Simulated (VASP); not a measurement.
ZnCo, 2 atoms in the cell. It takes space group P-6m2 (No. 187, hexagonal). The conventional cell has a = 2.607 Å, b = 2.607 Å, c = 4.172 Å, α = 90.00°, β = 90.00°, γ = 120.00°. Zn (site symmetry -6m2) is surrounded by 6 Co at 2.57 Å and 6 Zn at 2.61 Å. Around Co (site symmetry -6m2) lie 6 Zn at 2.57 Å and 6 Co at 2.61 Å. The cell comes from a database or a generator and needn't be the stable form of this composition.

- Program: VASP 6.6.1
- Task: single point
- Functional: RPBE
- Potentials or basis: VASP PAW PBE potentials, release 54 (Zn, Co)
- Cutoff: 520 eV
- k mesh: 12 × 12 × 7
- Occupations: gaussian, width 0.02 eV
- Spin: collinear spin, ferromagnetic start
- Starting moments: [0.0, 2.0] μB
- Further INCAR settings: ALGO = Normal; EDIFF = 1.00e-06

Potentials or basis: VASP PAW PBE potentials, release 54 (Zn, Co).

Command:

```console
$ python run.py
```

Hardware: 1 thread of Intel(R) Xeon(R) 6975P-C (Granite Rapids), on a shared host.

Q: How long does it take, and how much memory?

A: It took 24 s on 1 thread of Intel(R) Xeon(R) 6975P-C (Granite Rapids), on a shared host, peak memory 0.17 GiB. Counts: scf iterations 13, k points 76.
